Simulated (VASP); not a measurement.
# Mesh, vacuum, cutoff and functional for a single sheet of Te2Mo, part 2 of 4

Aim: find which settings matter for a slab model of a single sheet of Te2Mo, and what they cost.

VASP 6.6.1, plane waves and PAW; the level of theory is named at each step.

So far, highest filled level below the vacuum (eV): step 2 (the base run) 5.00; step 3 (another mesh, mesh points along a 3, k-mesh 3×3×1) 4.84.

## Step 4: Another mesh, mesh points along a 6, k-mesh 6×6×1

Level of this step: PBEsol, no spin polarisation; plane waves and PAW (Te, Mo) (VASP).

Input file INCAR:

```
SYSTEM = Te2Mo
PREC = Normal
ENCUT = 350
EDIFF = 1E-06
NELM = 120
ISMEAR = 0
SIGMA = 0.05
LREAL = .FALSE.
ALGO = Normal
GGA = PS
NBANDS = 15
LORBIT = 11
LWAVE = .FALSE.
LCHARG = .FALSE.
KPAR = 4
IDIPOL = 3
LDIPOL = .TRUE.
DIPOL = 0.5 0.5 0.5
LVHAR = .TRUE.
LVACPOTAV = .TRUE.
```

Input file POSCAR:

```
Te2Mo
1.0
    3.5602328140      0.0000000000      0.0000000000
   -1.7801164070      3.0832520600      0.0000000000
    0.0000000000      0.0000000000     18.5799740004
Te Mo
2 1
Direct
    0.3333333330      0.6666666670      0.5963395860
    0.3333333330      0.6666666670      0.4036604140
    0.0000000000      0.0000000000      0.5000000000
```

Input file KPOINTS:

```
Automatic mesh
0
Gamma
6 6 1
0 0 0
```

Potentials, in the order of the species: Te and Mo (PBE family, release 64).

Run with:

```bash
$ mpirun -np 4 vasp_std
```

Output:

```text
[banner, memory and clock lines left out]
running    4 mpi-ranks, on    1 nodes
[...]
[... a notice as in an earlier step ...]

 LDA part: xc-table for (Slater+PW92), standard interpolation
 POSCAR, INCAR and KPOINTS ok, starting setup
[...]
entering main loop
       N       E                     dE             d eps       ncg     rms          rms(c)
DAV:   1     0.893442250097E+02    0.89344E+02   -0.49915E+03   210   0.649E+02
DAV:   2    -0.117344310017E+02   -0.10108E+03   -0.94241E+02   320   0.143E+02
DAV:   3    -0.201766429981E+02   -0.84422E+01   -0.83302E+01   280   0.478E+01
DAV:   4    -0.204136231552E+02   -0.23698E+00   -0.23652E+00   293   0.957E+00
[...]
DAV:  21    -0.195937664076E+02   -0.14891E-05   -0.75648E-08   182   0.118E-03    0.563E-04
DAV:  22    -0.195937675505E+02   -0.11428E-05   -0.67275E-08   161   0.713E-04    0.192E-04
DAV:  23    -0.195937675920E+02   -0.41532E-07   -0.50394E-09   182   0.249E-04
 [... a notice as in an earlier step ...]

   1 F= -.19593768E+02 E0= -.19593768E+02  d E =-.456542E-14
```

The job ended after 11 s (4 MPI ranks of AMD EPYC 7R43, shared host; peak memory 0.52 GiB).

From OUTCAR (step 4):

```text
  Total       -1.7914781     -1.7914781     -0.7854996     -0.0000000      0.0000000     -0.0000000
  in kB      -14.0730931    -14.0730931     -6.1705522     -0.0000000      0.0000000     -0.0000000
  external PRESSURE =     -11.4389128 kB  Pullay stress =       0.0000000 kB

 POSITION                                       TOTAL-FORCE (eV/Angst)
 -----------------------------------------------------------------------------------
     -0.00000      2.05550     11.07997         0.000000     -0.000000     -0.205162
     -0.00000      2.05550      7.50000         0.000000      0.000000      0.205162
      0.00000      0.00000      9.28999        -0.000000      0.000000      0.000000
 -----------------------------------------------------------------------------------
    total drift:                                0.000004     -0.000002     -0.000000

  FREE ENERGIE OF THE ION-ELECTRON SYSTEM (eV)
  ---------------------------------------------------
  free  energy   TOTEN  =       -19.5937675920 eV

  energy  without entropy=      -19.5937675920  energy(sigma->0) =      -19.59376759

[... 1 part as in an earlier step ...]

[... 2 further parts left out ...]
[key lines of the parts left out:]
E-fermi :  -0.4722
```

Against the base run its depth below the vacuum changes by -0.00 eV and the energy by +0.7 meV an atom.

## Step 5: Another mesh, mesh points along a 12, k-mesh 12×12×1

INCAR is that of step 4.

POSCAR is that of step 4.

Input file KPOINTS:

```
Automatic mesh
0
Gamma
12 12 1
0 0 0
```

Run with:

```bash
$ mpirun -np 4 vasp_std
```

Output:

```text
[... set-up lines as in an earlier step ...]
 entering main loop
       N       E                     dE             d eps       ncg     rms          rms(c)
DAV:   1     0.898733707444E+02    0.89873E+02   -0.49292E+03   570   0.651E+02
DAV:   2    -0.124458139714E+02   -0.10232E+03   -0.95852E+02   895   0.138E+02
DAV:   3    -0.202166268196E+02   -0.77708E+01   -0.76805E+01   759   0.457E+01
DAV:   4    -0.204158191620E+02   -0.19919E+00   -0.19892E+00   823   0.874E+00
[...]
DAV:  21    -0.195957530170E+02   -0.20728E-05   -0.11082E-07   495   0.143E-03    0.638E-04
DAV:  22    -0.195957541288E+02   -0.11118E-05   -0.65954E-08   488   0.766E-04    0.238E-04
DAV:  23    -0.195957542000E+02   -0.71181E-07   -0.57440E-09   544   0.267E-04
 [... a notice as in an earlier step ...]

   1 F= -.19595754E+02 E0= -.19595754E+02  d E =-.196824E-11
```

Wall time 18 s (4 MPI ranks); peak memory 0.59 GiB.

Parts of OUTCAR (step 5):

```text
  Total       -1.7854977     -1.7854977     -0.8048366      0.0000000     -0.0000000     -0.0000000
  in kB      -14.0261134    -14.0261134     -6.3224552      0.0000000     -0.0000000     -0.0000000
  external PRESSURE =     -11.4582273 kB  Pullay stress =       0.0000000 kB

 POSITION                                       TOTAL-FORCE (eV/Angst)
 -----------------------------------------------------------------------------------
     -0.00000      2.05550     11.07997         0.000000     -0.000000     -0.210587
     -0.00000      2.05550      7.50000        -0.000000      0.000000      0.210587
      0.00000      0.00000      9.28999         0.000000     -0.000000      0.000000
 -----------------------------------------------------------------------------------
    total drift:                                0.000004     -0.000002     -0.000000

  FREE ENERGIE OF THE ION-ELECTRON SYSTEM (eV)
  ---------------------------------------------------
  free  energy   TOTEN  =       -19.5957542000 eV

  energy  without entropy=      -19.5957542000  energy(sigma->0) =      -19.59575420

[... 1 part as in an earlier step ...]

[... 2 further parts left out ...]
[key lines of the parts left out:]
E-fermi :  -0.5117
```

Against the base run its depth below the vacuum changes by +0.00 eV and the energy by +0.0 meV an atom.

## Step 6: Side by side

Times are for 4 MPI ranks of AMD EPYC 7R43, shared host. The runs compared:

```csv
no.,mesh points along a,highest filled level below the vacuum (eV),energy at zero smearing (eV),time,memory (GiB)
1,3,4.838,-19.72,4.8 s,0.32
2,6,5.001,-19.59,11 s,0.52
3,12,5.001,-19.60,18 s,0.59
```

## Step 7: Another vacuum, vacuum width 5

Too little vacuum lets the faces of neighbouring images overlap, and too much only costs plane waves.

INCAR is that of step 5.

Input file POSCAR:

```
Te2Mo
1.0
    3.5602328140      0.0000000000      0.0000000000
   -1.7801164070      3.0832520600      0.0000000000
    0.0000000000      0.0000000000      8.5799740062
Te Mo
2 1
Direct
    0.3333333330      0.6666666670      0.7086238259
    0.3333333330      0.6666666670      0.2913761741
    0.0000000000      0.0000000000      0.5000000000
```

Input file KPOINTS:

```
Automatic mesh
0
Gamma
9 9 1
0 0 0
```

Run with:

```bash
$ mpirun -np 4 vasp_std
```

Output:

```text
[... set-up lines as in an earlier step ...]
 entering main loop
       N       E                     dE             d eps       ncg     rms          rms(c)
DAV:   1     0.602274740246E+02    0.60227E+02   -0.55245E+03   360   0.709E+02
DAV:   2    -0.160904957502E+02   -0.76318E+02   -0.71470E+02   479   0.148E+02
DAV:   3    -0.202336212826E+02   -0.41431E+01   -0.41009E+01   437   0.387E+01
DAV:   4    -0.203234199439E+02   -0.89799E-01   -0.89776E-01   526   0.610E+00
DAV:   5    -0.203237870541E+02   -0.36711E-03   -0.36711E-03   472   0.395E-01    0.158E+01
DAV:   6    -0.198306024813E+02    0.49318E+00   -0.26692E+00   409   0.997E+00    0.630E+00
DAV:   7    -0.196823358707E+02    0.14827E+00   -0.18858E+00   367   0.958E+00    0.487E+00
DAV:   8    -0.195029458673E+02    0.17939E+00   -0.34144E-01   367   0.404E+00    0.106E+00
DAV:   9    -0.195017067403E+02    0.12391E-02   -0.68821E-02   451   0.151E+00    0.412E-01
DAV:  10    -0.195015918538E+02    0.11489E-03   -0.47059E-03   381   0.484E-01    0.136E-01
DAV:  11    -0.195025905625E+02   -0.99871E-03   -0.91848E-04   367   0.182E-01    0.884E-02
DAV:  12    -0.195027050028E+02   -0.11444E-03   -0.11293E-04   451   0.633E-02    0.299E-02
DAV:  13    -0.195028415259E+02   -0.13652E-03   -0.19335E-04   360   0.715E-02    0.321E-02
DAV:  14    -0.195028442705E+02   -0.27446E-05   -0.11245E-05   465   0.228E-02    0.667E-03
DAV:  15    -0.195028445450E+02   -0.27447E-06   -0.22925E-06   395   0.889E-03
 -----------------------------------------------------------------------------
|                                                                             |
|           W    W    AA    RRRRR   N    N  II  N    N   GGGG   !!!           |
|           W    W   A  A   R    R  NN   N  II  NN   N  G    G  !!!           |
|           W    W  A    A  R    R  N N  N  II  N N  N  G       !!!           |
|           W WW W  AAAAAA  RRRRR   N  N N  II  N  N N  G  GGG   !            |
|           WW  WW  A    A  R   R   N   NN  II  N   NN  G    G                |
|           W    W  A    A  R    R  N    N  II  N    N   GGGG   !!!           |
|                                                                             |
|     The minimum charge density times volume of the cell along the axis      |
|     of the dipole correction is larger 1E-1, which could mean that your     |
|     workfunction is not accurate as there is no field free region in        |
|     your cell. Please consider either increasing the size of your cell      |
|     along the dipole correction (vacuum dimension) or perhaps               |
|     increasing the precision of your calculation.                           |
|                                                                             |
 -----------------------------------------------------------------------------

 [... a notice as in an earlier step ...]

   1 F= -.19502845E+02 E0= -.19502845E+02  d E =-.248258E-16
 -----------------------------------------------------------------------------
|                                                                             |
|           W    W    AA    RRRRR   N    N  II  N    N   GGGG   !!!           |
|           W    W   A  A   R    R  NN   N  II  NN   N  G    G  !!!           |
|           W    W  A    A  R    R  N N  N  II  N N  N  G       !!!           |
|           W WW W  AAAAAA  RRRRR   N  N N  II  N  N N  G  GGG   !            |
|           WW  WW  A    A  R   R   N   NN  II  N   NN  G    G                |
|           W    W  A    A  R    R  N    N  II  N    N   GGGG   !!!           |
|                                                                             |
|     The minimum charge density times volume of the cell along the axis      |
|     of the dipole correction is larger 1E-1, which could mean that your     |
|     workfunction is not accurate as there is no field free region in        |
|     your cell. Please consider either increasing the size of your cell      |
|     along the dipole correction (vacuum dimension) or perhaps               |
|     increasing the precision of your calculation.                           |
|                                                                             |
 -----------------------------------------------------------------------------

 [... a notice as in an earlier step ...]
```

The job ended after 5 s (4 MPI ranks; peak memory 0.4 GiB; 16 s of CPU time).

Parts of OUTCAR (step 7):

```text
   ENCUT  =  350.0 eV  25.72 Ry    5.07 a.u.   5.43  5.43 13.09*2*pi/ulx,y,z

   NELECT =      18.0000    total number of electrons

 E-fermi :   4.5383

 k-point     1 :       0.0000    0.0000    0.0000
  band No.  band energies     occupation
    ...
      5       2.5788      2.00000
      6       2.9591      2.00000
      7       3.3862      2.00000
      8       3.3862      2.00000
      9       3.7432      2.00000
     10       7.3903      0.00000
     11       7.3903      0.00000
     12       7.6462      0.00000
     13       7.6462      0.00000
     14       8.8034      0.00000
    ...

  Total       -1.9456965     -1.9456965      0.0943827      0.0000000      0.0000000      0.0000000
  in kB      -33.0988017    -33.0988017      1.6055709      0.0000000      0.0000000      0.0000000
  external PRESSURE =     -21.5306775 kB  Pullay stress =       0.0000000 kB

 POSITION                                       TOTAL-FORCE (eV/Angst)
 -----------------------------------------------------------------------------------
     -0.00000      2.05550      6.07997        -0.000000      0.000000     -0.217298
     -0.00000      2.05550      2.50000         0.000000     -0.000000      0.217298
      0.00000      0.00000      4.28999         0.000000      0.000000     -0.000000
 -----------------------------------------------------------------------------------
    total drift:                                0.000004     -0.000002     -0.000000

  FREE ENERGIE OF THE ION-ELECTRON SYSTEM (eV)
  ---------------------------------------------------
  free  energy   TOTEN  =       -19.5028445450 eV

  energy  without entropy=      -19.5028445450  energy(sigma->0) =      -19.50284454

[... 4 parts as in an earlier step ...]

[... 13 further parts left out ...]
```

This step gave:

```yaml
electronic_cycles: 15
free_energy_toten: -19.50 eV
fermi_energy: 4.538 eV
gap_on_the_k_mesh: 1.062 eV
least_direct_gap_on_the_k_mesh: 1.062 eV
```

Force by atom:

```
atom  x (eV/Å)  y (eV/Å)  z (eV/Å)   size
 Te1     0.000     0.000    -0.217  0.217
 Te2     0.000     0.000     0.217  0.217
 Mo3     0.000     0.000     0.000  0.000
```

The program found no flat vacuum in this gap and printed no vacuum level, so no level below the vacuum can be given.

## Step 8: Another vacuum, vacuum width 8

INCAR is that of step 7.

Input file POSCAR:

```
Te2Mo
1.0
    3.5602328140      0.0000000000      0.0000000000
   -1.7801164070      3.0832520600      0.0000000000
    0.0000000000      0.0000000000     11.5799740062
Te Mo
2 1
Direct
    0.3333333330      0.6666666670      0.6545760813
    0.3333333330      0.6666666670      0.3454239187
    0.0000000000      0.0000000000      0.5000000000
```

KPOINTS is that of step 7.

Run with:

```bash
$ mpirun -np 4 vasp_std
```

Output:

```text
[... set-up lines as in an earlier step ...]
 entering main loop
       N       E                     dE             d eps       ncg     rms          rms(c)
DAV:   1     0.707724291970E+02    0.70772E+02   -0.53186E+03   360   0.688E+02
DAV:   2    -0.150583636241E+02   -0.85831E+02   -0.80856E+02   495   0.147E+02
DAV:   3    -0.202762092758E+02   -0.52178E+01   -0.51570E+01   465   0.411E+01
DAV:   4    -0.204166342669E+02   -0.14042E+00   -0.14036E+00   547   0.734E+00
[...]
DAV:  15    -0.195940245761E+02   -0.25192E-05   -0.15753E-05   430   0.252E-02    0.233E-02
DAV:  16    -0.195940217337E+02    0.28424E-05   -0.67718E-06   395   0.168E-02    0.274E-03
DAV:  17    -0.195940216487E+02    0.85012E-07   -0.33831E-07   320   0.444E-03
 [... a notice as in an earlier step ...]

   1 F= -.19594022E+02 E0= -.19594022E+02  d E =-.123385E-13
 [... a notice as in an earlier step ...]
```

Run time: 6.8 s. Hardware: 4 MPI ranks; peak memory 0.43 GiB; 24 s of CPU time.

Parts of OUTCAR (step 8):

```text
  Total       -1.7956292     -1.7956292     -0.7730100      0.0000000      0.0000000     -0.0000000
  in kB      -22.6324842    -22.6324842     -9.7431789      0.0000000      0.0000000     -0.0000000
  external PRESSURE =     -18.3360491 kB  Pullay stress =       0.0000000 kB

 POSITION                                       TOTAL-FORCE (eV/Angst)
 -----------------------------------------------------------------------------------
     -0.00000      2.05550      7.57997         0.000000     -0.000000     -0.211374
     -0.00000      2.05550      4.00000        -0.000000      0.000000      0.211374
      0.00000      0.00000      5.78999        -0.000000      0.000000      0.000000
 -----------------------------------------------------------------------------------
    total drift:                                0.000004     -0.000002     -0.000000

  FREE ENERGIE OF THE ION-ELECTRON SYSTEM (eV)
  ---------------------------------------------------
  free  energy   TOTEN  =       -19.5940216487 eV

  energy  without entropy=      -19.5940216487  energy(sigma->0) =      -19.59402165

[... 1 part as in an earlier step ...]

[... 2 further parts left out ...]
[key lines of the parts left out:]
E-fermi :   2.1046
```

The program found no flat vacuum in this gap and printed no vacuum level, so no level below the vacuum can be given.

## Step 9: Another vacuum, vacuum width 24

INCAR is that of step 8.

Input file POSCAR:

```
Te2Mo
1.0
    3.5602328140      0.0000000000      0.0000000000
   -1.7801164070      3.0832520600      0.0000000000
    0.0000000000      0.0000000000     27.5799740062
Te Mo
2 1
Direct
    0.3333333330      0.6666666670      0.5649016929
    0.3333333330      0.6666666670      0.4350983071
    0.0000000000      0.0000000000      0.5000000000
```

KPOINTS is that of step 8.

Run with:

```bash
$ mpirun -np 4 vasp_std
```

Output:

```text
[... set-up lines as in an earlier step ...]
 entering main loop
       N       E                     dE             d eps       ncg     rms          rms(c)
DAV:   1     0.102641150407E+03    0.10264E+03   -0.43990E+03   360   0.609E+02
DAV:   2    -0.992105220012E+01   -0.11256E+03   -0.10567E+03   605   0.131E+02
DAV:   3    -0.201683326702E+02   -0.10247E+02   -0.10139E+02   507   0.490E+01
DAV:   4    -0.204107712261E+02   -0.24244E+00   -0.24194E+00   470   0.979E+00
[...]
DAV:  21    -0.195953746344E+02   -0.35536E-05   -0.83589E-08   362   0.144E-03    0.466E-04
DAV:  22    -0.195953772719E+02   -0.26375E-05   -0.62536E-08   320   0.852E-04    0.255E-04
DAV:  23    -0.195953778579E+02   -0.58595E-06   -0.11930E-08   299   0.401E-04
 [... a notice as in an earlier step ...]

   1 F= -.19595378E+02 E0= -.19595378E+02  d E =-.577204E-14
```

The job ended after 20 s (4 MPI ranks; peak memory 0.66 GiB).

From OUTCAR (step 9):

```text
  Total       -1.7868237     -1.7868237     -0.8053755      0.0000000      0.0000000      0.0000000
  in kB       -9.4560769     -9.4560769     -4.2621401      0.0000000      0.0000000      0.0000000
  external PRESSURE =      -7.7247646 kB  Pullay stress =       0.0000000 kB

 POSITION                                       TOTAL-FORCE (eV/Angst)
 -----------------------------------------------------------------------------------
     -0.00000      2.05550     15.57997         0.000000     -0.000000     -0.210598
     -0.00000      2.05550     12.00000         0.000000      0.000000      0.210598
      0.00000      0.00000     13.78999        -0.000000     -0.000000      0.000000
 -----------------------------------------------------------------------------------
    total drift:                                0.000003     -0.000002     -0.000000

  FREE ENERGIE OF THE ION-ELECTRON SYSTEM (eV)
  ---------------------------------------------------
  free  energy   TOTEN  =       -19.5953778579 eV

  energy  without entropy=      -19.5953778579  energy(sigma->0) =      -19.59537786

[... 1 part as in an earlier step ...]

[... 2 further parts left out ...]
[key lines of the parts left out:]
E-fermi :  -1.8714
```

Against the base run its depth below the vacuum changes by -0.00 eV and the energy by +0.1 meV an atom.

## Step 10: The series together

Times are for 4 MPI ranks of AMD EPYC 7R43, shared host. Results by setting:

```csv
no.,vacuum width,electronic cycles,free energy (TOTEN) (eV),gap on the k-mesh (eV),time,memory (GiB)
1,5,15,-19.50,1.062,5 s,0.4
2,8,17,-19.59,1.044,6.8 s,0.43
3,24,23,-19.60,1.043,20 s,0.66
```

[end of part 2 of 4]

[Lines on the potential files, build, host, timing and source positions are cut from VASP's logs without a mark.]

[Logs are printed without paths, hosts, clocks, repeated set-up lines and the standing remarks that a program may print on its own settings, such as how far it seeks lower states.]

[Hosts, paths, dates, database ids (printed as entryN), source tags and the programs' standing remarks are cut or masked in the printed files.]

[In band tables of VASP the shares of atoms and orbitals are scaled to a sum of 1 inside the atoms' spheres.]

[Runs that stopped without an error message from VASP are left out.]
